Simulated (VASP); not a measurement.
# NdSb (P4/mmm) in VASP: a series of runs

One crystal, NdSb, is run at these levels: r2SCAN; tasks: single point.

Program: VASP 6.6.1. These are calculated values, not measurements. Logs are shortened: lines on timing, memory, paths and dates and some standing lists are left out, and cuts for length are marked.

**1. The crystal as given**

It takes space group P4/mmm (No. 123, tetragonal). Conventional cell: a = 4.109 Å, b = 4.109 Å, c = 3.451 Å, α = 90.00°, β = 90.00°, γ = 90.00°. Nd (site symmetry 4/mmm) has 8 Sb at 3.38 Å and 2 Nd at 3.45 Å as nearest neighbours. Around Sb (site symmetry 4/mmm) lie 8 Nd at 3.38 Å and 2 Sb at 3.45 Å.

Measurements of this composition are mostly on another form, of space group No. 225.

**2. Single point, r2SCAN, collinear spin, ferromagnetic start**

The input, INCAR:

```
SYSTEM = NdSb
PREC     = Accurate       ! precision mode
ENCUT    = 500            ! plane-wave cutoff, eV
EDIFF    = 1E-6           ! SCF threshold, eV
ISMEAR   = 0              ! smearing method
SIGMA    = 0.05           ! smearing width, eV
LREAL    = .FALSE.        ! projectors in reciprocal space
LASPH    = .TRUE.         ! aspherical terms in the spheres
NELM     = 100            ! most SCF steps
ALGO     = Normal         ! electronic algorithm
ISIF     = 2              ! what is computed and relaxed
LWAVE    = .FALSE.        ! write WAVECAR
LCHARG   = .FALSE.        ! write CHGCAR
ISPIN    = 2              ! spin polarisation
MAGMOM   = 3 0            ! initial moments
LORBIT   = 11             ! projections on sites
LMAXMIX  = 6              ! l up to which the mixer works
METAGGA  = R2SCAN         ! meta-GGA
LMIXTAU  = .TRUE.       
ADDGRID  = .FALSE.
```

The input, KPOINTS:

```
regular mesh
0
G
  2 2 3
  0 0 0
```

The input, POSCAR:

```
NdSb
1.0
    4.1094780000      0.0000000000      0.0000000000
    0.0000000000      4.1094780000      0.0000000000
    0.0000000000      0.0000000000      3.4508070000
Nd Sb
1 1
Direct
    0.0000000000      0.0000000000      0.0000000000
    0.5000000000      0.5000000000      0.5000000000
```

Potentials or basis: VASP PAW PBE potentials, release 64 (Nd, Sb).

Started as:

```
> cat potpaw_PBE.64/Nd/POTCAR potpaw_PBE.64/Sb/POTCAR > POTCAR
> mpirun -np 1 vasp_std > vasp.out
```

OUTCAR:

```text
SYSTEM = NdSb
   PREC = Accurate
   ENCUT = 500
   EDIFF = 1E-6
   ISMEAR = 0
   LREAL = .FALSE.
   LASPH = .TRUE.
   NELM = 100
   ISIF = 2
   ISPIN = 2
   LORBIT = 11
   METAGGA = R2SCAN

 Found      6 irreducible k-points:

 Following reciprocal coordinates:
            Coordinates               Weight
  0.000000  0.000000  0.000000      1.000000
  0.500000  0.000000  0.000000      2.000000
  0.500000  0.500000  0.000000      1.000000
  0.000000  0.000000  0.333333      2.000000
  0.500000  0.000000  0.333333      4.000000
  0.500000  0.500000  0.333333      2.000000
   k-points           NKPTS =      6   k-points in BZ     NKDIM =      6   number of bands    NBANDS=     15
   number of dos      NEDOS =    301   number of ions     NIONS =      2
   total plane-waves  NPLWV =  25200
   dimension x,y,z NGX =    30 NGY =   30 NGZ =   28
   dimension x,y,z NGXF=    60 NGYF=   60 NGZF=   56
   ions per type =               1   1
   NGX,Y,Z   is equivalent  to a cutoff of  12.14, 12.14, 13.49 a.u.
   NGXF,Y,Z  is equivalent  to a cutoff of  24.27, 24.27, 26.98 a.u.
 SYSTEM =  NdSb
   PREC   = accura    normal or accurate (medium, high low for compatibility)
   ISTART =      0    job   : 0-new  1-cont  2-samecut
   ICHARG =      2    charge: 1-file 2-atom 10-const
   ISPIN  =      2    spin polarized calculation?
   LNONCOLLINEAR =      F non collinear calculations
   LSORBIT =      F    spin-orbit coupling
   LASPH  =      T    aspherical Exc in radial PAW
   ENCUT  =  500.0 eV  36.75 Ry    6.06 a.u.   7.49  7.49  6.29*2*pi/ulx,y,z
   NELM   =    100;   NELMIN=  2; NELMDL= -5     # of ELM steps
   EDIFF  = 0.1E-05   stopping-criterion for ELM
   LREAL  =      F    real-space projection
   EDIFFG = 0.1E-04   stopping-criterion for IOM
   NSW    =      0    number of steps for IOM
   IBRION =     -1    ionic relax: 0-MD 1-quasi-New 2-CG
   NFREE  =      0    steps in history (QN), initial steepest desc. (CG)
   ISIF   =      2    stress and relaxation
   ISYM   =      2    0-nonsym 1-usesym 2-fastsym
   POTIM  = 0.5000    time-step for ionic-motion
   TEBEG  =    0.0;   TEEND  =   0.0 temperature during run
   PSTRESS=    0.0 pullay stress
   NELECT =      19.0000    total number of electrons
   NUPDOWN=      -1.0000    fix difference up-down
   EMIN   =  10.00;   EMAX   =-10.00  energy-range for DOS
   EFERMI =   0.00;   METHOD = LEGACY
   ISMEAR =     0;   SIGMA  =   0.05  broadening in eV -4-tet -1-fermi 0-gaus
   EFERMI_NEDOS =   21; number of points for ismear=-14 and -15
   IALGO  =     38    algorithm
   IMIX   =      4    mixing-type and parameters
     AMIX     =   0.40;   BMIX     =  1.00
     AMIX_MAG =   1.60;   BMIX_MAG =  1.00
  volume/ion in A,a.u.               =      29.14       196.63
  Fermi-wavevector in a.u.,A,eV,Ry     =   1.126751  2.129251 17.273525  1.269568
  Thomas-Fermi vector in A             =   2.263434
   LORBIT       =     11    0 simple, 1 ext, 2 COOP (PROOUT), +10 PAW based schemes
   METAGGA = R2SCAN    functional components
   LHFCALC =     F    Hartree Fock is set to
[... 37 lines left out ...]
      4     -12.2080      1.00000
      5      -4.0158      1.00000
      6       5.3629      1.00000
      7       5.5400      1.00000
      8       5.9290      1.00000
      9       5.9290      1.00000
     10       6.0409      1.00000
     11       6.0616      1.00000
     12       6.2934      1.00000
     13       7.3626      0.00000
     14       7.3626      0.00000
[... 76 lines left out ...]
      1     -31.8746      1.00000
      2     -13.0041      1.00000
      3     -12.7980      1.00000
      4     -12.7980      1.00000
      5      -1.7444      1.00000
      6       3.2676      1.00000
      7       3.2676      1.00000
      8       3.9125      1.00000
      9       5.1840      1.00000
     10       6.0632      1.00000
     11       6.4456      1.00000
     12       6.8985      0.23543
     13       6.8985      0.23543
     14       8.2659      0.00000
     15       8.2659      0.00000
 Fermi energy:         6.8729618477

 spin component 2

 k-point     1 :       0.0000    0.0000    0.0000
  band No.  band energies     occupation
      1     -30.1750      1.00000
      2     -11.4299      1.00000
      3     -11.4299      1.00000
      4     -10.7205      1.00000
      5      -4.1471      1.00000
      6       6.0627      1.00000
      7       6.0627      1.00000
      8       6.5498      1.00000
      9       7.2062      0.00000
     10       8.7939      0.00000
     11       9.2821      0.00000
     12       9.2821      0.00000
     13       9.8198      0.00000
     14       9.8198      0.00000
[... 77 lines left out ...]
      2     -11.5360      1.00000
      3     -11.5360      1.00000
      4     -11.4363      1.00000
      5      -1.9893      1.00000
      6       3.3258      1.00000
      7       3.3258      1.00000
      8       3.9055      1.00000
      9       9.3080      0.00000
     10       9.3080      0.00000
     11       9.5343      0.00000
     12       9.5343      0.00000
     13      10.3041      0.00000
     14      10.4189      0.00000
     15      10.4815      0.00000

------------------------ aborting loop because EDIFF is reached ----------------------------------------

  FORCE on cell =-STRESS in cart. coord.  units (eV):
  Direction    XX          YY          ZZ          XY          YZ          ZX
  --------------------------------------------------------------------------------------
  -------------------------------------------------------------------------------------
  Total        1.1809690      1.1809690     -2.9019797      0.0000000     -0.0000000     -0.0000000
  in kB       32.4679670     32.4679670    -79.7831107      0.0000000     -0.0000000     -0.0000000
  external PRESSURE =      -4.9490589 kB  Pullay stress =       0.0000000 kB

 VOLUME and BASIS-vectors are now :
 -----------------------------------------------------------------------------
  energy-cutoff  :      500.00
  volume of cell :       58.28
      direct lattice vectors                 reciprocal lattice vectors
     4.109478000  0.000000000  0.000000000     0.243339908  0.000000000  0.000000000
     0.000000000  4.109478000  0.000000000     0.000000000  0.243339908  0.000000000
     0.000000000  0.000000000  3.450807000     0.000000000  0.000000000  0.289787287

 POSITION                                       TOTAL-FORCE (eV/Angst)
 -----------------------------------------------------------------------------------
      0.00000      0.00000      0.00000         0.000000      0.000000      0.000000
      2.05474      2.05474      1.72540         0.000000      0.000000      0.000000
 -----------------------------------------------------------------------------------
    total drift:                               -0.000000     -0.000000     -0.000000

  FREE ENERGIE OF THE ION-ELECTRON SYSTEM (eV)
  ---------------------------------------------------
  free  energy   TOTEN  =       -60.5976103332 eV

  energy  without entropy=      -60.5844229354  energy(sigma->0) =      -60.59101663

 total charge

# of ion       s       p       d       f       tot
--------------------------------------------------
    1        2.000   5.362   0.499   3.313  11.174
    2        1.116   1.363   0.019   0.000   2.498
--------------------------------------------------
tot          3.116   6.725   0.518   3.313  13.672

 magnetization (x)

# of ion       s       p       d       f       tot
--------------------------------------------------
    1       -0.014  -0.261   0.144   3.243   3.111
    2       -0.009  -0.130   0.002   0.000  -0.137
--------------------------------------------------
tot         -0.023  -0.391   0.146   3.243   2.974
```

OSZICAR:

```text
N       E                     dE             d eps       ncg     rms          rms(c)
DAV:   1     0.103008659446E+03    0.10301E+03   -0.73582E+03   383   0.280E+03
DAV:   2    -0.441635429107E+02   -0.14717E+03   -0.14221E+03   569   0.340E+02
[... 15 lines left out ...]
DAV:  18    -0.605969271125E+02   -0.86784E-04   -0.20198E-03   635   0.556E-01    0.285E-01
DAV:  19    -0.605974996508E+02   -0.57254E-03   -0.55639E-04   555   0.336E-01    0.153E-01
DAV:  20    -0.605975798636E+02   -0.80213E-04   -0.11909E-04   630   0.140E-01    0.907E-02
DAV:  21    -0.605976054164E+02   -0.25553E-04   -0.27994E-05   588   0.779E-02    0.699E-02
DAV:  22    -0.605976095960E+02   -0.41796E-05   -0.13997E-05   606   0.499E-02    0.491E-02
DAV:  23    -0.605976103332E+02   -0.73722E-06   -0.23923E-06   472   0.254E-02
   1 F= -.60597610E+02 E0= -.60591017E+02  d E =-.131874E-01  mag=     3.5000
```

stdout:

```text
POSCAR found type information on POSCAR NdSb
 POSCAR found :  2 types and       2 ions
 scaLAPACK will be used
 -----------------------------------------------------------------------------
|                                                                             |
|                                                                             |
|     You enforced a specific xc type in the INCAR file but a different       |
|     I HOPE YOU KNOW WHAT YOU ARE DOING!                                     |
|                                                                             |
 -----------------------------------------------------------------------------

 LDA part: xc-table for (None), standard interpolation
 POSCAR, INCAR and KPOINTS ok, starting setup
 FFT: planning ... GRIDC
 FFT: planning ... GRID_SOFT
 FFT: planning ... GRID
 WAVECAR not read
 entering main loop
```

It took 46 s on 1 thread of Intel Xeon 6975P-C (Granite Rapids), shared host; peak memory 0.2 GiB.

These settings aren't checked as converged: the numbers below hold their error.

Results:

```yaml
Free_energy: -60.5976 eV
Pressure: -0.5 GPa
Band_gap_on_the_k_mesh: none (metal or under the smearing width)
Net_moment: 3.50 μB per cell
Site_moments: Nd +3.11; Sb -0.14 μB
Valence_electrons_inside_the_program's_atomic_spheres: Nd 11.17; Sb 2.50
```

Caveat: the k mesh is coarse (spacing up to 0.76 Å⁻¹), so the values aren't converged; the magnetic or orbital state may not be the lowest; the PAW data sets were made with another functional, which shifts forces and pressure a little; spin-orbit coupling is left out, which moves the levels of the heavy elements; without U or exact exchange the f levels are misplaced, which can shift volumes.

**3. Single point, r2SCAN, collinear spin, ferromagnetic start**

INCAR: that of step 2 with these lines changed.

```diff
@@ -2,3 +2,3 @@
 PREC     = Accurate       ! precision mode
-ENCUT    = 500            ! plane-wave cutoff, eV
+ENCUT    = 600            ! plane-wave cutoff, eV
 EDIFF    = 1E-6           ! SCF threshold, eV
```

KPOINTS is that of step 2.

POSCAR is that of step 2.

Potentials or basis: VASP PAW PBE potentials, release 64 (Nd, Sb).

Started as:

```
> cat potpaw_PBE.64/Nd/POTCAR potpaw_PBE.64/Sb/POTCAR > POTCAR
> mpirun -np 1 vasp_std > vasp.out
```

Run time: 45 s. Hardware: 1 thread of Intel Xeon 6975P-C (Granite Rapids), shared host; peak memory 0.24 GiB.

These settings aren't checked as converged: the numbers below hold their error.

What came out:

```
Free energy                                           : -60.6033 eV
Pressure                                              : -0.5 GPa
Band gap on the k mesh                                : none (metal or under the smearing width)
Net moment                                            : 3.50 μB per cell
Site moments                                          : Nd +3.12; Sb -0.14 μB
Valence electrons inside the program's atomic spheres : Nd 11.17; Sb 2.50
```

Caveat: the k mesh is coarse (spacing up to 0.76 Å⁻¹), so the values aren't converged; the magnetic or orbital state may not be the lowest; the PAW data sets were made with another functional, which shifts forces and pressure a little; spin-orbit coupling is left out, which moves the levels of the heavy elements; without U or exact exchange the f levels are misplaced, which can shift volumes.

**4. The reference run**

An earlier run on the cell as given: functional PBE; potentials or basis VASP PAW PBE potentials, release 64 (Nd, Sb); cutoff 520 eV; k mesh 7 × 7 × 8; occupations fermi-dirac, width 0.05 eV; collinear spin, ferromagnetic start; starting moments [3.0, 0.0] μB.

- Pressure: 0.2 GPa
- Band gap on the k mesh: none (metal or under the smearing width)
- Net moment: 3.70 μB per cell
- Site moments: Nd +3.28; Sb -0.07 μB
- Valence electrons inside the program's atomic spheres: Nd 11.23; Sb 2.48
